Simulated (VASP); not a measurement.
# Li2O: zone-centre modes, functional by functional, part 2 of 3

Aim: the vibrations of Li2O at the zone centre, at several levels of theory. The starting structure is a measured crystal structure from the Crystallography Open Database.

VASP 6.6.1.

Results so far: LDA T2g 561.9 cm⁻¹; LDA at the measured cell T2g 510.4 cm⁻¹.

### Step 4. Modes with PBEsol

Level of this step: PBEsol; plane waves and PAW (O, Li_sv) (VASP).

PBEsol restores the gradient expansion of exchange and is tuned for the cells of solids. The cell comes from a relaxation at this level, not shown (23.97 Å³).

INCAR

```
SYSTEM = Li2O
PREC = Accurate
ENCUT = 650
EDIFF = 1E-08
NELM = 100
ISMEAR = 1
SIGMA = 0.15
LREAL = .FALSE.
ALGO = Normal
GGA = PS
NBANDS = 12
LORBIT = 11
LWAVE = .FALSE.
LCHARG = .FALSE.
KPAR = 4
IBRION = 8
ISIF = 2
```

POSCAR

```
Li2O
1.0
    0.0000000000      2.2883761040      2.2883761040
    2.2883761040      0.0000000000      2.2883761040
    2.2883761040      2.2883761040      0.0000000000
O Li
1 2
Direct
    0.0000000000      0.0000000000      0.0000000000
    0.7500000000      0.7500000000      0.7500000000
    0.2500000000      0.2500000000      0.2500000000
```

KPOINTS

```
Automatic mesh
0
Gamma
14 14 14
0 0 0
```

Potentials, in the order of the species: O and Li_sv (PBE family, release 64).

The run is started by

```bash
$ mpirun -np 4 vasp_std
```

What it wrote:

```text
[banner, memory and clock lines left out]
running    4 mpi-ranks, on    1 nodes
[...]
|                                                                             |
|               ----> ADVICE to this user running VASP <----                  |
|                                                                             |
|     You enforced a specific xc type in the INCAR file but a different       |
|     [... a line on the potential file left out ...]
|     I HOPE YOU KNOW WHAT YOU ARE DOING!                                     |
|                                                                             |

 LDA part: xc-table for (Slater+PW92), standard interpolation
 POSCAR, INCAR and KPOINTS ok, starting setup
[...]
entering main loop
       N       E                     dE             d eps       ncg     rms          rms(c)
DAV:   1     0.485995219461E+02    0.48600E+02   -0.68651E+03  2504   0.126E+03
DAV:   2    -0.107451165827E+02   -0.59345E+02   -0.56473E+02  3004   0.251E+02
[...]
RMM:  12    -0.360590340568E+00   -0.11120E-07   -0.33761E-08 14404   0.763E-05    0.149E-06
RMM:  13    -0.360590310760E+00    0.29808E-07    0.28142E-08 14237   0.369E-05    0.988E-07
RMM:  14    -0.360590312587E+00   -0.18270E-08   -0.16238E-08 13216   0.195E-05    0.407E-07
 first order change of Fermi-energy   0.14431E-02
 force on displaced ion       1 direction 1 :  -5.732   0.000   0.000
 Linear response progress:
  Degree of freedom:   2/  2
       N       E                     dE             d eps       ncg     rms          rms(c)
RMM:   1    -0.168945278617E+00   -0.16895E+00    0.28370E+00 12772   0.222E+01
RMM:   2    -0.175345358327E+00   -0.64001E-02   -0.22403E-02 17922   0.146E+00    0.520E-02
RMM:   3    -0.175626487860E+00   -0.28113E-03   -0.30167E-03 23927   0.459E-01    0.234E-02
RMM:   4    -0.175737709402E+00   -0.11122E-03   -0.66329E-04 25599   0.205E-01    0.451E-03
[...]
RMM:  20    -0.175817835675E+00   -0.16881E-06   -0.25982E-05 25670   0.261E-03    0.895E-05
RMM:  21    -0.175817992052E+00   -0.15638E-06   -0.24418E-05 24795   0.245E-03    0.938E-05
RMM:  22    -0.175818128539E+00   -0.13649E-06   -0.22510E-05 25190   0.229E-03    0.985E-05
 first order change of Fermi-energy   0.90027E-04
 force on displaced ion       2 direction 1 :  -5.136  -0.000  -0.000
 Linear response finished
```

Elapsed: 7 min, on 4 MPI ranks of AMD EPYC 7R43, shared host; peak memory 1.6 GiB.

OUTCAR, selected parts (step 4):

```text
  Total        0.0030054      0.0030054      0.0030054      0.0000000     -0.0000000     -0.0000000
  in kB        0.2009097      0.2009097      0.2009097      0.0000000     -0.0000000     -0.0000000
  external PRESSURE =       0.2009097 kB  Pullay stress =       0.0000000 kB

 POSITION                                       TOTAL-FORCE (eV/Angst)
 -----------------------------------------------------------------------------------
      0.00000      0.00000      0.00000         0.000000      0.000000      0.000000
      3.43256      3.43256      3.43256        -0.000000     -0.000000     -0.000000
      1.14419      1.14419      1.14419         0.000000      0.000000      0.000000
 -----------------------------------------------------------------------------------
    total drift:                                0.000000      0.000000      0.000000

[... 1 part as in an earlier step ...]

[... 1 further part left out ...]
```

With PBEsol the modes are T2g 536.0, T1u 456.6 cm⁻¹; the largest shift is -31.3 cm⁻¹, in T1u, from LDA.

### Step 5. Modes with PBE

PBE, the usual starting point, adds the gradient of the density. The cell comes from a relaxation at this level, not shown (24.60 Å³).

Changes to INCAR since step 4:

```diff
@@ -9,3 +9,3 @@
 ALGO = Normal
-GGA = PS
+GGA = PE
 NBANDS = 12
```

POSCAR

```
Li2O
1.0
    0.0000000000      2.3082226987      2.3082226987
    2.3082226987      0.0000000000      2.3082226987
    2.3082226987      2.3082226987      0.0000000000
O Li
1 2
Direct
    0.0000000000      0.0000000000      0.0000000000
    0.7500000000      0.7500000000      0.7500000000
    0.2500000000      0.2500000000      0.2500000000
```

KPOINTS is that of step 4.

The run is started by

```bash
$ mpirun -np 4 vasp_std
```

What it wrote:

```text
[banner, memory and clock lines left out]
running    4 mpi-ranks, on    1 nodes
[...]
LDA part: xc-table for (Slater+PW92), standard interpolation
 POSCAR, INCAR and KPOINTS ok, starting setup
[...]
entering main loop
       N       E                     dE             d eps       ncg     rms          rms(c)
DAV:   1     0.493371422835E+02    0.49337E+02   -0.67350E+03  2496   0.125E+03
DAV:   2    -0.103338184625E+02   -0.59671E+02   -0.56838E+02  2972   0.249E+02
DAV:   3    -0.160642968012E+02   -0.57305E+01   -0.56859E+01  4660   0.573E+01
DAV:   4    -0.161271505899E+02   -0.62854E-01   -0.62833E-01  2952   0.720E+00
[...]
DAV:  14    -0.143519338562E+02    0.59825E-07   -0.48760E-08  3272   0.228E-03    0.810E-04
DAV:  15    -0.143519338169E+02    0.39359E-07   -0.43778E-08  2916   0.158E-03    0.450E-05
DAV:  16    -0.143519338123E+02    0.45867E-08   -0.32011E-09  1468   0.600E-04
   1 F= -.14351934E+02 E0= -.14352459E+02  d E =0.157439E-02
 Linear response reoptimize wavefunctions to high precision
[...]
RMM:  13    -0.362977743249E+00    0.31151E-07    0.29638E-08 14460   0.446E-05    0.124E-06
RMM:  14    -0.362977731312E+00    0.11936E-07   -0.18493E-08 14087   0.257E-05    0.333E-07
RMM:  15    -0.362977731081E+00    0.23117E-09   -0.28408E-08 13246   0.176E-05    0.165E-07
 first order change of Fermi-energy   0.14151E-02
 force on displaced ion       1 direction 1 :  -5.266   0.000   0.000
 Linear response progress:
  Degree of freedom:   2/  2
       N       E                     dE             d eps       ncg     rms          rms(c)
RMM:   1    -0.184302757563E+00   -0.18430E+00    0.27638E+00 12821   0.225E+01
RMM:   2    -0.187342686761E+00   -0.30399E-02   -0.18625E-02 18352   0.124E+00    0.441E-02
RMM:   3    -0.187639643568E+00   -0.29696E-03   -0.25821E-03 24180   0.408E-01    0.211E-02
RMM:   4    -0.187746999183E+00   -0.10736E-03   -0.45593E-04 25042   0.175E-01    0.324E-03
[...]
RMM:  16    -0.187811322002E+00   -0.25106E-06   -0.55016E-06 25503   0.264E-03    0.596E-05
RMM:  17    -0.187811620806E+00   -0.29880E-06   -0.52882E-06 24961   0.246E-03    0.614E-05
RMM:  18    -0.187811948505E+00   -0.32770E-06   -0.47585E-06 23772   0.230E-03    0.598E-05
 first order change of Fermi-energy   0.84521E-04
 force on displaced ion       2 direction 1 :  -4.821   0.000   0.000
 Linear response finished
```

Run time: 6.1 min. Hardware: 4 MPI ranks; peak memory 1.6 GiB.

From OUTCAR (step 5):

```text
  Total       -0.0011035     -0.0011035     -0.0011035      0.0000000      0.0000000      0.0000000
  in kB       -0.0718844     -0.0718844     -0.0718844      0.0000000      0.0000000      0.0000000
  external PRESSURE =      -0.0718844 kB  Pullay stress =       0.0000000 kB

 POSITION                                       TOTAL-FORCE (eV/Angst)
 -----------------------------------------------------------------------------------
      0.00000      0.00000      0.00000        -0.000000      0.000000     -0.000000
      3.46233      3.46233      3.46233         0.000000      0.000000      0.000000
      1.15411      1.15411      1.15411        -0.000000     -0.000000     -0.000000
 -----------------------------------------------------------------------------------
    total drift:                                0.000000      0.000000      0.000000

[... 1 part as in an earlier step ...]

[... 1 further part left out ...]
```

With PBE the modes are T2g 521.5, T1u 437.6 cm⁻¹; the largest shift is -50.3 cm⁻¹, in T1u, from LDA.

### Step 6. Modes with PBEsol + D3(BJ)

D3 with Becke-Johnson damping keeps a finite attraction at short range. The cell comes from a relaxation at this level, not shown (22.71 Å³).

Changes to INCAR since step 5:

```diff
@@ -9,3 +9,4 @@
 ALGO = Normal
-GGA = PE
+GGA = PS
+IVDW = 12
 NBANDS = 12
@@ -15,3 +16,6 @@
 KPAR = 4
-IBRION = 8
+IBRION = 6
+NFREE = 2
+POTIM = 0.015
+NSW = 1
 ISIF = 2
```

POSCAR

```
Li2O
1.0
    0.0000000000      2.2476735148      2.2476735148
    2.2476735148      0.0000000000      2.2476735148
    2.2476735148      2.2476735148      0.0000000000
O Li
1 2
Direct
    0.0000000000      0.0000000000      0.0000000000
    0.7500000000      0.7500000000      0.7500000000
    0.2500000000      0.2500000000      0.2500000000
```

KPOINTS is that of step 5.

The run is started by

```bash
$ mpirun -np 4 vasp_std
```

What it wrote:

```text
[banner, memory and clock lines left out]
running    4 mpi-ranks, on    1 nodes
[...]
[... a notice as in an earlier step ...]

 LDA part: xc-table for (Slater+PW92), standard interpolation
 POSCAR, INCAR and KPOINTS ok, starting setup
[...]
entering main loop
       N       E                     dE             d eps       ncg     rms          rms(c)
DAV:   1     0.500891360509E+02    0.50089E+02   -0.68466E+03  2496   0.127E+03
DAV:   2    -0.108083971676E+02   -0.60898E+02   -0.57229E+02  3008   0.254E+02
DAV:   3    -0.162923325308E+02   -0.54839E+01   -0.54414E+01  4532   0.580E+01
DAV:   4    -0.163559239232E+02   -0.63591E-01   -0.63575E-01  2868   0.760E+00
[...]
DAV:  14    -0.147270975055E+02    0.23008E-07   -0.21720E-08  3188   0.150E-03    0.129E-03
DAV:  15    -0.147270974838E+02    0.21662E-07   -0.48543E-08  3004   0.174E-03    0.104E-04
DAV:  16    -0.147270974878E+02   -0.39645E-08   -0.43309E-09  1780   0.657E-04
   1 F= -.15445876E+02 E0= -.15446326E+02  d E =0.135058E-02
[... from here on, the cycles between the ionic steps are left out ...]
   2 F= -.15445098E+02 E0= -.15445548E+02  d E =0.135080E-02
   3 F= -.15445098E+02 E0= -.15445548E+02  d E =0.135080E-02
   4 F= -.15445212E+02 E0= -.15445660E+02  d E =0.134403E-02
   5 F= -.15445213E+02 E0= -.15445661E+02  d E =0.134402E-02
 Finite differences progress:
  Degree of freedom:   2/  2
  Displacement:        2/  2
  Total:               4/  4
```

Run time: 1.9 min. Hardware: 4 MPI ranks; peak memory 1.3 GiB.

From OUTCAR (step 6):

```text
 Edisp (eV)   -0.71878

 Edisp (eV)   -0.71878

  Total       0.00188     0.00069     0.00069     0.00000    -0.02069     0.00000
  in kB       0.13249     0.04849     0.04849     0.00000    -1.45991     0.00000
  external pressure =        0.08 kB  Pullay stress =        0.00 kB

 POSITION                                       TOTAL-FORCE (eV/Angst)
 -----------------------------------------------------------------------------------
      0.00000      0.00000      0.00000        -0.051923     -0.000000     -0.000000
      3.35651      3.37151      3.37151         0.088453      0.000000      0.000000
      1.12384      1.12384      1.12384        -0.036530      0.000000      0.000000
 -----------------------------------------------------------------------------------
    total drift:                                0.000032      0.000001      0.000000

  FREE ENERGIE OF THE ION-ELECTRON SYSTEM (eV)
  ---------------------------------------------------
  free  energy   TOTEN  =       -15.4452126707 eV

  energy  without entropy=      -15.4465566926  energy(sigma->0) =      -15.44566068

[... 1 part as in an earlier step ...]

[... 2 further parts left out ...]
[key lines of the parts left out:]
E-fermi :   1.7059
```

The last energy, forces and stress in OUTCAR belong to the last displaced cell, not to that of POSCAR.

With PBEsol + D3(BJ) the modes are T2g 568.7, T1u 501.8 cm⁻¹; the largest shift is +13.9 cm⁻¹, in T1u, from LDA.

### Step 7. Modes with r2SCAN

r2SCAN adds the kinetic-energy density, costs more than a GGA and is run with LASPH. The cell comes from a relaxation at this level, not shown (23.82 Å³).

Changes to INCAR since step 6:

```diff
@@ -9,4 +9,4 @@
 ALGO = Normal
-GGA = PS
-IVDW = 12
+METAGGA = R2SCAN
+LASPH = .TRUE.
 NBANDS = 12
```

POSCAR

```
Li2O
1.0
    0.0000000000      2.2838081465      2.2838081465
    2.2838081465      0.0000000000      2.2838081465
    2.2838081465      2.2838081465      0.0000000000
O Li
1 2
Direct
    0.0000000000      0.0000000000      0.0000000000
    0.7500000000      0.7500000000      0.7500000000
    0.2500000000      0.2500000000      0.2500000000
```

KPOINTS is that of step 6.

The run is started by

```bash
$ mpirun -np 4 vasp_std
```

What it wrote:

```text
[banner, memory and clock lines left out]
running    4 mpi-ranks, on    1 nodes
[...]
[... a notice as in an earlier step ...]

 LDA part: xc-table for (None), standard interpolation
 POSCAR, INCAR and KPOINTS ok, starting setup
[...]
entering main loop
       N       E                     dE             d eps       ncg     rms          rms(c)
DAV:   1     0.483528295261E+02    0.48353E+02   -0.69148E+03  2504   0.130E+03
DAV:   2    -0.149937452642E+02   -0.63347E+02   -0.59876E+02  2920   0.266E+02
DAV:   3    -0.213990116348E+02   -0.64053E+01   -0.63523E+01  4760   0.626E+01
DAV:   4    -0.214564559679E+02   -0.57444E-01   -0.57435E-01  3024   0.772E+00
[...]
DAV:  19    -0.168375026847E+02   -0.10550E-06   -0.16647E-11  1360   0.369E-05    0.714E-06
DAV:  20    -0.168375027136E+02   -0.28846E-07   -0.32509E-12  1332   0.142E-05    0.270E-06
DAV:  21    -0.168375027184E+02   -0.48180E-08   -0.69036E-13  1332   0.637E-06
   1 F= -.16837503E+02 E0= -.16838009E+02  d E =0.151928E-02
[... from here on, the cycles between the ionic steps are left out ...]
   2 F= -.16836819E+02 E0= -.16837326E+02  d E =0.151972E-02
   3 F= -.16836819E+02 E0= -.16837326E+02  d E =0.151972E-02
   4 F= -.16837251E+02 E0= -.16837756E+02  d E =0.151316E-02
   5 F= -.16837246E+02 E0= -.16837750E+02  d E =0.151317E-02
 Finite differences progress:
  Degree of freedom:   2/  2
  Displacement:        2/  2
  Total:               4/  4
```

The job ended after 13 min (4 MPI ranks; peak memory 1.3 GiB; 54 min of CPU time).

Parts of OUTCAR (step 7):

```text
  Total       -0.0052239      0.0037072      0.0037072      0.0000000     -0.0110392      0.0000000
  in kB       -0.3513137      0.2493138      0.2493138      0.0000000     -0.7423991      0.0000000
  external PRESSURE =       0.0491046 kB  Pullay stress =       0.0000000 kB

 POSITION                                       TOTAL-FORCE (eV/Angst)
 -----------------------------------------------------------------------------------
      0.00000      0.00000      0.00000        -0.037571      0.000000      0.000000
      3.41071      3.42571      3.42571         0.055568     -0.000000     -0.000000
      1.14190      1.14190      1.14190        -0.017997     -0.000000     -0.000000
 -----------------------------------------------------------------------------------
    total drift:                               -0.051318     -0.000001     -0.000001

  FREE ENERGIE OF THE ION-ELECTRON SYSTEM (eV)
  ---------------------------------------------------
  free  energy   TOTEN  =       -16.8372455538 eV

  energy  without entropy=      -16.8387587212  energy(sigma->0) =      -16.83774994

[... 1 part as in an earlier step ...]

[... 2 further parts left out ...]
[key lines of the parts left out:]
E-fermi :   1.1512
```

Three frequencies should lie near zero, those of the translations, and here fewer than three do (the smallest in size are -31.4, -31.4 and -31.4 cm⁻¹), so no mode of this run is used. As printed, the frequencies run from -31.4 to 457.8 cm⁻¹, imaginary ones as negative numbers.

[end of part 2 of 3]

[Lines on the potential files, build, host, timing and source positions are cut from VASP's logs without a mark.]

[Logs are printed without paths, hosts, clocks, repeated set-up lines and the standing remarks that a program may print on its own settings, such as how far it seeks lower states.]

[Hosts, paths, dates, database ids (printed as entryN), source tags and the programs' standing remarks are cut or masked in the printed files.]
